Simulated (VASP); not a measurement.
# VRu (Pm-3m) in VASP: notebook

The runs below take VRu through single point, with PBEsol.

All numbers are computed with VASP 6.6.1; they aren't measurements. Logs are shortened: lines on timing, memory, paths and dates and some standing lists are left out, and cuts for length are marked.

### 1 The cell of the first run

Symmetry: Pm-3m, No. 221, cubic system. Conventional cell: a = 2.785 Å, b = 2.785 Å, c = 2.785 Å, α = 90.00°, β = 90.00°, γ = 90.00°. V (site symmetry m-3m) has 8 Ru at 2.41 Å and 6 V at 2.78 Å within 3.2 Å. Within 3.2 Å of Ru (site symmetry m-3m) lie 8 V at 2.41 Å and 6 Ru at 2.78 Å.

### 2 Single point, PBEsol, collinear spin, ferromagnetic start

File INCAR:

```
PREC = Accurate ; ENCUT = 520
EDIFF = 1E-6 ; ISMEAR = 0
SIGMA = 0.1 ; LREAL = F
LASPH = T ; NELM = 150
ALGO = Fast ; ISIF = 2
LWAVE = F ; LCHARG = T
ISPIN = 2 ; MAGMOM = 2 0
LORBIT = 11 ; LMAXMIX = 4
GGA = PS ; LELF = T
LVHAR = T ; NBANDS = 24
```

File KPOINTS:

```
regular mesh
0
Gamma
  14 14 14
```

File POSCAR:

```
VRu
1.0
    2.7849533002      0.0000000000      0.0000000000
    0.0000000000      2.7849533002      0.0000000000
    0.0000000000      0.0000000000      2.7849533002
V Ru
1 1
Direct
    0.5000000000      0.5000000000      0.5000000000
    0.0000000000      0.0000000000      0.0000000000
```

Potentials or basis: VASP PAW PBE potentials, release 64 (V_sv, Ru_pv).

Started as:

```sh
cat potpaw_PBE.64/V_sv/POTCAR potpaw_PBE.64/Ru_pv/POTCAR > POTCAR
mpirun -np 1 vasp_std > vasp.out
```

OUTCAR:

```text
PREC = Accurate
   ENCUT = 520
   EDIFF = 1E-6
   ISMEAR = 0
   LREAL = F
   LASPH = T
   NELM = 150
   ISIF = 2
   ISPIN = 2
   LORBIT = 11
   GGA = PS

 ion  position               nearest neighbor table
   1  0.500  0.500  0.500-   2 2.41   2 2.41   2 2.41   2 2.41   2 2.41   2 2.41   2 2.41   2 2.41

   2  0.000  0.000  0.000-   1 2.41   1 2.41   1 2.41   1 2.41   1 2.41   1 2.41   1 2.41   1 2.41

  LATTYP: Found a simple cubic cell.
 ALAT       =     2.7849533002

  Lattice vectors:

 A1 = (   2.7849533002,   0.0000000000,   0.0000000000)
 A2 = (   0.0000000000,   2.7849533002,   0.0000000000)
 A3 = (   0.0000000000,   0.0000000000,   2.7849533002)

Analysis of symmetry for initial positions (statically):
=====================================================================
 Subroutine PRICEL returns:
 Original cell was already a primitive cell.

 Routine SETGRP: Setting up the symmetry group for a
 simple cubic supercell.

 Subroutine GETGRP returns: Found 48 space group operations
 (whereof 48 operations were pure point group operations)
 out of a pool of 48 trial point group operations.

The static configuration has the point symmetry O_h .

Analysis of symmetry for dynamics (positions and initial velocities):
=====================================================================
 Subroutine PRICEL returns:
 Original cell was already a primitive cell.

 Routine SETGRP: Setting up the symmetry group for a
 simple cubic supercell.

 Subroutine GETGRP returns: Found 48 space group operations
 (whereof 48 operations were pure point group operations)
 out of a pool of 48 trial point group operations.

The dynamic configuration has the point symmetry O_h .

Analysis of structural, dynamic, and magnetic symmetry:
=====================================================================
 Subroutine PRICEL returns:
 Original cell was already a primitive cell.

 Routine SETGRP: Setting up the symmetry group for a
 simple cubic supercell.

 Subroutine GETGRP returns: Found 48 space group operations
 (whereof 48 operations were pure point group operations)
 out of a pool of 48 trial point group operations.

The overall configuration has the point symmetry O_h .

 Subroutine INISYM returns: Found 48 space group operations
 (whereof 48 operations are pure point group operations),
 and found     1 'primitive' translations

----------------------------------------------------------------------------------------

                                     Primitive cell

  volume of cell :      21.6000

  direct lattice vectors                    reciprocal lattice vectors
     2.784953300  0.000000000  0.000000000     0.359072448  0.000000000  0.000000000
     0.000000000  2.784953300  0.000000000     0.000000000  0.359072448  0.000000000
     0.000000000  0.000000000  2.784953300     0.000000000  0.000000000  0.359072448

  length of vectors
     2.784953300  2.784953300  2.784953300     0.359072448  0.359072448  0.359072448

  position of ions in fractional coordinates (direct lattice)
     0.500000000  0.500000000  0.500000000
     0.000000000  0.000000000  0.000000000

  ion indices of the primitive-cell ions
   primitive index   ion index
                 1           1
                 2           2

----------------------------------------------------------------------------------------

 KPOINTS: regular mesh

Automatic generation of k-mesh.
 Grid dimensions read from file:
 generate k-points for:   14   14   14

 Generating k-lattice:

  Cartesian coordinates                     Fractional coordinates (reciprocal lattice)
     0.025648032  0.000000000  0.000000000     0.071428571  0.000000000  0.000000000
     0.000000000  0.025648032  0.000000000     0.000000000  0.071428571  0.000000000
     0.000000000  0.000000000  0.025648032     0.000000000  0.000000000  0.071428571

  Length of vectors
     0.025648032  0.025648032  0.025648032

  Shift w.r.t. Gamma in fractional coordinates (k-lattice)
     0.000000000  0.000000000  0.000000000

 Subroutine IBZKPT returns following result:
 ===========================================

 Found    120 irreducible k-points:

 Following reciprocal coordinates:
            Coordinates               Weight
  0.000000  0.000000  0.000000      1.000000
  0.071429  0.000000  0.000000      6.000000
  0.142857  0.000000  0.000000      6.000000
  0.214286  0.000000  0.000000      6.000000
  0.285714  0.000000  0.000000      6.000000
  0.357143  0.000000  0.000000      6.000000
[... 16 lines left out ...]
  0.285714  0.214286  0.000000     24.000000
  0.357143  0.214286  0.000000     24.000000
 [... further k-points ...]
   k-points           NKPTS =    120   k-points in BZ     NKDIM =    120   number of bands    NBANDS=     24
   number of dos      NEDOS =    301   number of ions     NIONS =      2
   total plane-waves  NPLWV =  13824
   dimension x,y,z NGX =    24 NGY =   24 NGZ =   24
   dimension x,y,z NGXF=    48 NGYF=   48 NGZF=   48
   ions per type =               1   1
   NGX,Y,Z   is equivalent  to a cutoff of  14.33, 14.33, 14.33 a.u.
   NGXF,Y,Z  is equivalent  to a cutoff of  28.65, 28.65, 28.65 a.u.
 SYSTEM =  unknown system
   PREC   = accura    normal or accurate (medium, high low for compatibility)
   ISTART =      0    job   : 0-new  1-cont  2-samecut
   ICHARG =      2    charge: 1-file 2-atom 10-const
   ISPIN  =      2    spin polarized calculation?
   LNONCOLLINEAR =      F non collinear calculations
   LSORBIT =      F    spin-orbit coupling
   LASPH  =      T    aspherical Exc in radial PAW
   ENCUT  =  520.0 eV  38.22 Ry    6.18 a.u.   5.18  5.18  5.18*2*pi/ulx,y,z
   NELM   =    150;   NELMIN=  2; NELMDL= -5     # of ELM steps
   EDIFF  = 0.1E-05   stopping-criterion for ELM
   LREAL  =      F    real-space projection
   EDIFFG = 0.1E-04   stopping-criterion for IOM
   NSW    =      0    number of steps for IOM
   IBRION =     -1    ionic relax: 0-MD 1-quasi-New 2-CG
   NFREE  =      0    steps in history (QN), initial steepest desc. (CG)
   ISIF   =      2    stress and relaxation
   ISYM   =      2    0-nonsym 1-usesym 2-fastsym
   POTIM  = 0.5000    time-step for ionic-motion
   TEBEG  =    0.0;   TEEND  =   0.0 temperature during run
   PSTRESS=    0.0 pullay stress
   NELECT =      27.0000    total number of electrons
   NUPDOWN=      -1.0000    fix difference up-down
   EMIN   =  10.00;   EMAX   =-10.00  energy-range for DOS
   EFERMI =   0.00;   METHOD = LEGACY
   ISMEAR =     0;   SIGMA  =   0.10  broadening in eV -4-tet -1-fermi 0-gaus
   EFERMI_NEDOS =   21; number of points for ismear=-14 and -15
   IALGO  =     68    algorithm
   IMIX   =      4    mixing-type and parameters
     AMIX     =   0.40;   BMIX     =  1.00
     AMIX_MAG =   1.60;   BMIX_MAG =  1.00
  volume/ion in A,a.u.               =      10.80        72.88
  Fermi-wavevector in a.u.,A,eV,Ry     =   1.763511  3.332553 42.313724  3.109971
  Thomas-Fermi vector in A             =   2.831672
   LORBIT       =     11    0 simple, 1 ext, 2 COOP (PROOUT), +10 PAW based schemes
   GGA     = PS    functional components
   LHFCALC =     F    Hartree Fock is set to
   AEXX    =    0.0000 exact exchange contribution
   IVDW    =     0    specifies the selected vdW correction
   LEPSILON=     F    determine dielectric tensor
   LRPA    =     F    only Hartree local field effects (RPA)
 spin polarized calculation
 RMM-DIIS sequential band-by-band and
 Gauss-broadening in eV      SIGMA  =   0.10
  energy-cutoff  :      520.00
  volume of cell :       21.60
 maximum number of plane-waves:       624
 NGX is ok and might be reduce to    24
   NGX = 11   NGY = 11   NGZ = 11

 number of electron      27.0000006 magnetization       0.0010818

 Free energy of the ion-electron system (eV)
  ---------------------------------------------------
  ext. energy  EPLUGINS =         0.00000000
  ---------------------------------------------------
  free energy    TOTEN  =       -19.24141789 eV

  energy without entropy =      -19.22814550  energy(sigma->0) =      -19.23478169

 E-fermi :  15.7782     XC(G=0): -15.0598

 val. band max:       15.7769882564   @ k =   0.3571   0.0714   0.0000
 cond. band min:      15.7984942481   @ k =   0.2143   0.1429   0.0000
 fundamental gap:      0.0215059918
 Fermi energy:        15.7782294039

 spin component 1

 k-point     1 :       0.0000    0.0000    0.0000
  band No.  band energies     occupation
      1     -48.7038      1.00000
      2     -27.8372      1.00000
      3     -27.8372      1.00000
      4     -27.8372      1.00000
      5     -22.4701      1.00000
      6     -22.4701      1.00000
[... 16 lines left out ...]
     23      34.6001      0.00000
     24      34.6001      0.00000
[... 598 lines left out ...]
      2     -28.1522      1.00000
      3     -27.9537      1.00000
      4     -27.7325      1.00000
      5     -22.7984      1.00000
      6     -22.5952      1.00000
[... 16 lines left out ...]
     23      33.5326      0.00000
     24      33.9978      0.00000

 [... further k-points ...]

 spin component 2

 k-point     1 :       0.0000    0.0000    0.0000
  band No.  band energies     occupation
      1     -48.7028      1.00000
      2     -27.8372      1.00000
      3     -27.8372      1.00000
      4     -27.8372      1.00000
      5     -22.4691      1.00000
      6     -22.4691      1.00000
[... 16 lines left out ...]
     23      34.6004      0.00000
     24      34.6004      0.00000
[... 598 lines left out ...]
      2     -28.1522      1.00000
      3     -27.9537      1.00000
      4     -27.7325      1.00000
      5     -22.7974      1.00000
      6     -22.5942      1.00000
[... 16 lines left out ...]
     23      33.5327      0.00000
     24      33.9982      0.00000

 [... further k-points ...]

------------------------ aborting loop because EDIFF is reached ----------------------------------------

  FORCE on cell =-STRESS in cart. coord.  units (eV):
  Direction    XX          YY          ZZ          XY          YZ          ZX
  --------------------------------------------------------------------------------------
  -------------------------------------------------------------------------------------
  Total       11.0614902     11.0614902     11.0614902      0.0000000      0.0000000     -0.0000000
  in kB      820.4846676    820.4846676    820.4846676      0.0000000      0.0000000     -0.0000000
  external PRESSURE =     820.4846676 kB  Pullay stress =       0.0000000 kB

 VOLUME and BASIS-vectors are now :
 -----------------------------------------------------------------------------
  energy-cutoff  :      520.00
  volume of cell :       21.60
      direct lattice vectors                 reciprocal lattice vectors
     2.784953300  0.000000000  0.000000000     0.359072448  0.000000000  0.000000000
     0.000000000  2.784953300  0.000000000     0.000000000  0.359072448  0.000000000
     0.000000000  0.000000000  2.784953300     0.000000000  0.000000000  0.359072448

 POSITION                                       TOTAL-FORCE (eV/Angst)
 -----------------------------------------------------------------------------------
      1.39248      1.39248      1.39248         0.000000      0.000000      0.000000
      0.00000      0.00000      0.00000         0.000000      0.000000      0.000000
 -----------------------------------------------------------------------------------
    total drift:                                0.000000      0.000000     -0.000000

  FREE ENERGIE OF THE ION-ELECTRON SYSTEM (eV)
  ---------------------------------------------------
  free  energy   TOTEN  =       -19.2414178886 eV

  energy  without entropy=      -19.2281454994  energy(sigma->0) =      -19.23478169

 total charge

# of ion       s       p       d       tot
------------------------------------------
    1        2.412   6.387   3.342  12.141
    2        0.504   6.435   6.268  13.208
--------------------------------------------------
tot          2.917  12.822   9.611  25.349

 magnetization (x)

# of ion       s       p       d       tot
------------------------------------------
    1        0.000   0.000   0.001   0.001
    2       -0.000   0.000  -0.000  -0.000
--------------------------------------------------
tot          0.000   0.000   0.001   0.001
```

Run time: 54 s. Hardware: 1 thread of Intel Xeon 6975P-C (Granite Rapids), shared host; peak memory 0.23 GiB.

What came out:

| Item | Value |
| --- | --- |
| Free energy | -19.2414 eV |
| Pressure | 82.0 GPa |
| Net moment | 0.00 μB per cell |
| Valence electrons inside the program's atomic spheres | V 12.14; Ru 13.21 |

Caveat: the cell stands under pressure; an empty level that is flat over the whole mesh marks a ghost state of the potentials, not a band; the PAW data sets were made with another functional, which shifts forces and pressure a little.

### 3 Single point, PBEsol, collinear spin, ferromagnetic start

This run uses another cell than the first one, of 11.61 Å³/atom.

File INCAR:

```
ALGO = Normal
EDIFF = 1E-6
ENCUT = 520
GGA = PS
ISIF = 2
ISMEAR = 0
ISPIN = 2
LASPH = T
LCHARG = T
LELF = T
LMAXMIX = 4
LORBIT = 11
LREAL = F
LVHAR = T
LWAVE = F
MAGMOM = 2 0
NBANDS = 24
NELM = 150
PREC = Accurate
SIGMA = 0.1
```

File KPOINTS:

```
k-points
0
Gamma
  14 14 14
```

File POSCAR:

```
VRu
1.0
    2.8529056239      0.0000000000      0.0000000000
    0.0000000000      2.8529056239      0.0000000000
    0.0000000000      0.0000000000      2.8529056239
V Ru
1 1
Direct
    0.5000000000      0.5000000000      0.5000000000
    0.0000000000      0.0000000000      0.0000000000
```

Potentials or basis: VASP PAW PBE potentials, release 64 (V_sv, Ru_pv).

Started as:

```sh
cat potpaw_PBE.64/V_sv/POTCAR potpaw_PBE.64/Ru_pv/POTCAR > POTCAR
mpirun -np 1 vasp_std > vasp.out
```

It took 59 s on 1 thread of Intel Xeon 6975P-C (Granite Rapids), shared host; peak memory 0.22 GiB.

Results (log left out):

| Quantity | Value |
| --- | --- |
| Free energy | -19.8695 eV |
| Pressure | 44.1 GPa |
| Net moment | 0.00 μB per cell |
| Valence electrons inside the program's atomic spheres | V 11.93; Ru 13.02 |

Levels at points of the mesh, in eV from the Fermi level:
Spin up:
| k point | band 9 | band 10 | band 11 | band 12 | band 13 | band 14 | band 15 | band 16 | band 17 | band 18 |
| --- | --- | --- | --- | --- | --- | --- | --- | --- | --- | --- |
| (0.00, 0.00, 0.00) | -7.00 | -7.00 | -2.53 | -2.53 | -2.53 | 0.76 | 0.76 | 2.78 | 2.78 | 2.78 |
| (0.50, 0.00, 0.00) | -4.98 | -4.14 | -2.69 | -2.69 | -2.46 | -1.04 | -0.52 | -0.52 | 0.74 | 2.29 |
| (0.50, 0.50, 0.00) | -6.51 | -4.61 | -4.61 | 0.35 | 0.47 | 1.06 | 1.16 | 1.16 | 1.85 | 3.40 |
| (0.50, 0.50, 0.50) | -4.94 | -4.94 | -2.55 | -2.55 | -2.55 | 0.47 | 0.47 | 1.94 | 1.94 | 9.83 |
Spin down:
```csv
k point,band 11,band 12,band 13,band 14,band 15,band 16
"(0.00, 0.00, 0.00)",-2.53,-2.53,-2.53,0.76,0.76,2.78
"(0.50, 0.00, 0.00)",-2.69,-2.69,-2.46,-1.04,-0.52,-0.52
"(0.50, 0.50, 0.00)",-4.61,0.35,0.47,1.06,1.16,1.16
"(0.50, 0.50, 0.50)",-2.55,-2.55,-2.55,0.47,0.47,1.94
```

Caveat: the cell stands under pressure; an empty level that is flat over the whole mesh marks a ghost state of the potentials, not a band; the PAW data sets were made with another functional, which shifts forces and pressure a little.

### 4 Single point, PBEsol, collinear spin, ferromagnetic start

This run uses another cell than the first one, of 12.42 Å³/atom.

File INCAR:

```
ALGO = Fast
EDIFF = 1E-6
ENCUT = 520
GGA = PS
ISIF = 2
ISMEAR = 0
ISPIN = 2
LASPH = T
LCHARG = F
LMAXMIX = 4
LORBIT = 11
LREAL = F
LWAVE = F
MAGMOM = 2 0
NBANDS = 24
NELM = 150
PREC = Accurate
SIGMA = 0.1
```

KPOINTS is that of step 3.

File POSCAR:

```
VRu
1.0
    2.9177664787      0.0000000000      0.0000000000
    0.0000000000      2.9177664787      0.0000000000
    0.0000000000      0.0000000000      2.9177664787
V Ru
1 1
Direct
    0.5000000000      0.5000000000      0.5000000000
    0.0000000000      0.0000000000      0.0000000000
```

Started as:

```sh
cat potpaw_PBE.64/V_sv/POTCAR potpaw_PBE.64/Ru_pv/POTCAR > POTCAR
mpirun -np 1 vasp_std > vasp.out
```

Run time: 68 s. Hardware: 1 thread of Intel Xeon 6975P-C (Granite Rapids), shared host; peak memory 0.23 GiB.

Results (log left out):

| Item | Value |
| --- | --- |
| Free energy | -20.1712 eV |
| Pressure | 16.9 GPa |
| Net moment | 0.00 μB per cell |
| Valence electrons inside the program's atomic spheres | V 11.77; Ru 12.87 |

Levels at points of the mesh, in eV from the Fermi level:
Spin up:
| k point | band 9 | band 10 | band 11 | band 12 | band 13 | band 14 | band 15 | band 16 | band 17 | band 18 |
| --- | --- | --- | --- | --- | --- | --- | --- | --- | --- | --- |
| (0.00, 0.00, 0.00) | -6.39 | -6.39 | -2.34 | -2.34 | -2.34 | 0.69 | 0.69 | 2.51 | 2.51 | 2.51 |
| (0.50, 0.00, 0.00) | -4.53 | -4.03 | -2.50 | -2.50 | -2.17 | -0.98 | -0.47 | -0.47 | 0.70 | 1.97 |
| (0.50, 0.50, 0.00) | -6.02 | -4.22 | -4.22 | 0.26 | 0.38 | 0.95 | 0.95 | 0.96 | 1.68 | 3.06 |
| (0.50, 0.50, 0.50) | -4.62 | -4.62 | -2.39 | -2.39 | -2.39 | 0.36 | 0.36 | 1.76 | 1.76 | 10.16 |
Spin down:
```csv
k point,band 9,band 10,band 11,band 12,band 13,band 14,band 15,band 16,band 17,band 18
"(0.00, 0.00, 0.00)",-6.39,-6.39,-2.34,-2.34,-2.34,0.69,0.69,2.51,2.51,2.51
"(0.50, 0.00, 0.00)",-4.53,-4.03,-2.50,-2.50,-2.17,-0.98,-0.46,-0.46,0.70,1.98
"(0.50, 0.50, 0.00)",-6.02,-4.22,-4.22,0.26,0.38,0.95,0.95,0.96,1.69,3.06
"(0.50, 0.50, 0.50)",-4.62,-4.62,-2.38,-2.38,-2.38,0.36,0.36,1.76,1.76,10.16
```

Caveat: the cell stands under pressure; the PAW data sets were made with another functional, which shifts forces and pressure a little.

(Part 1 of 2 ends here.)
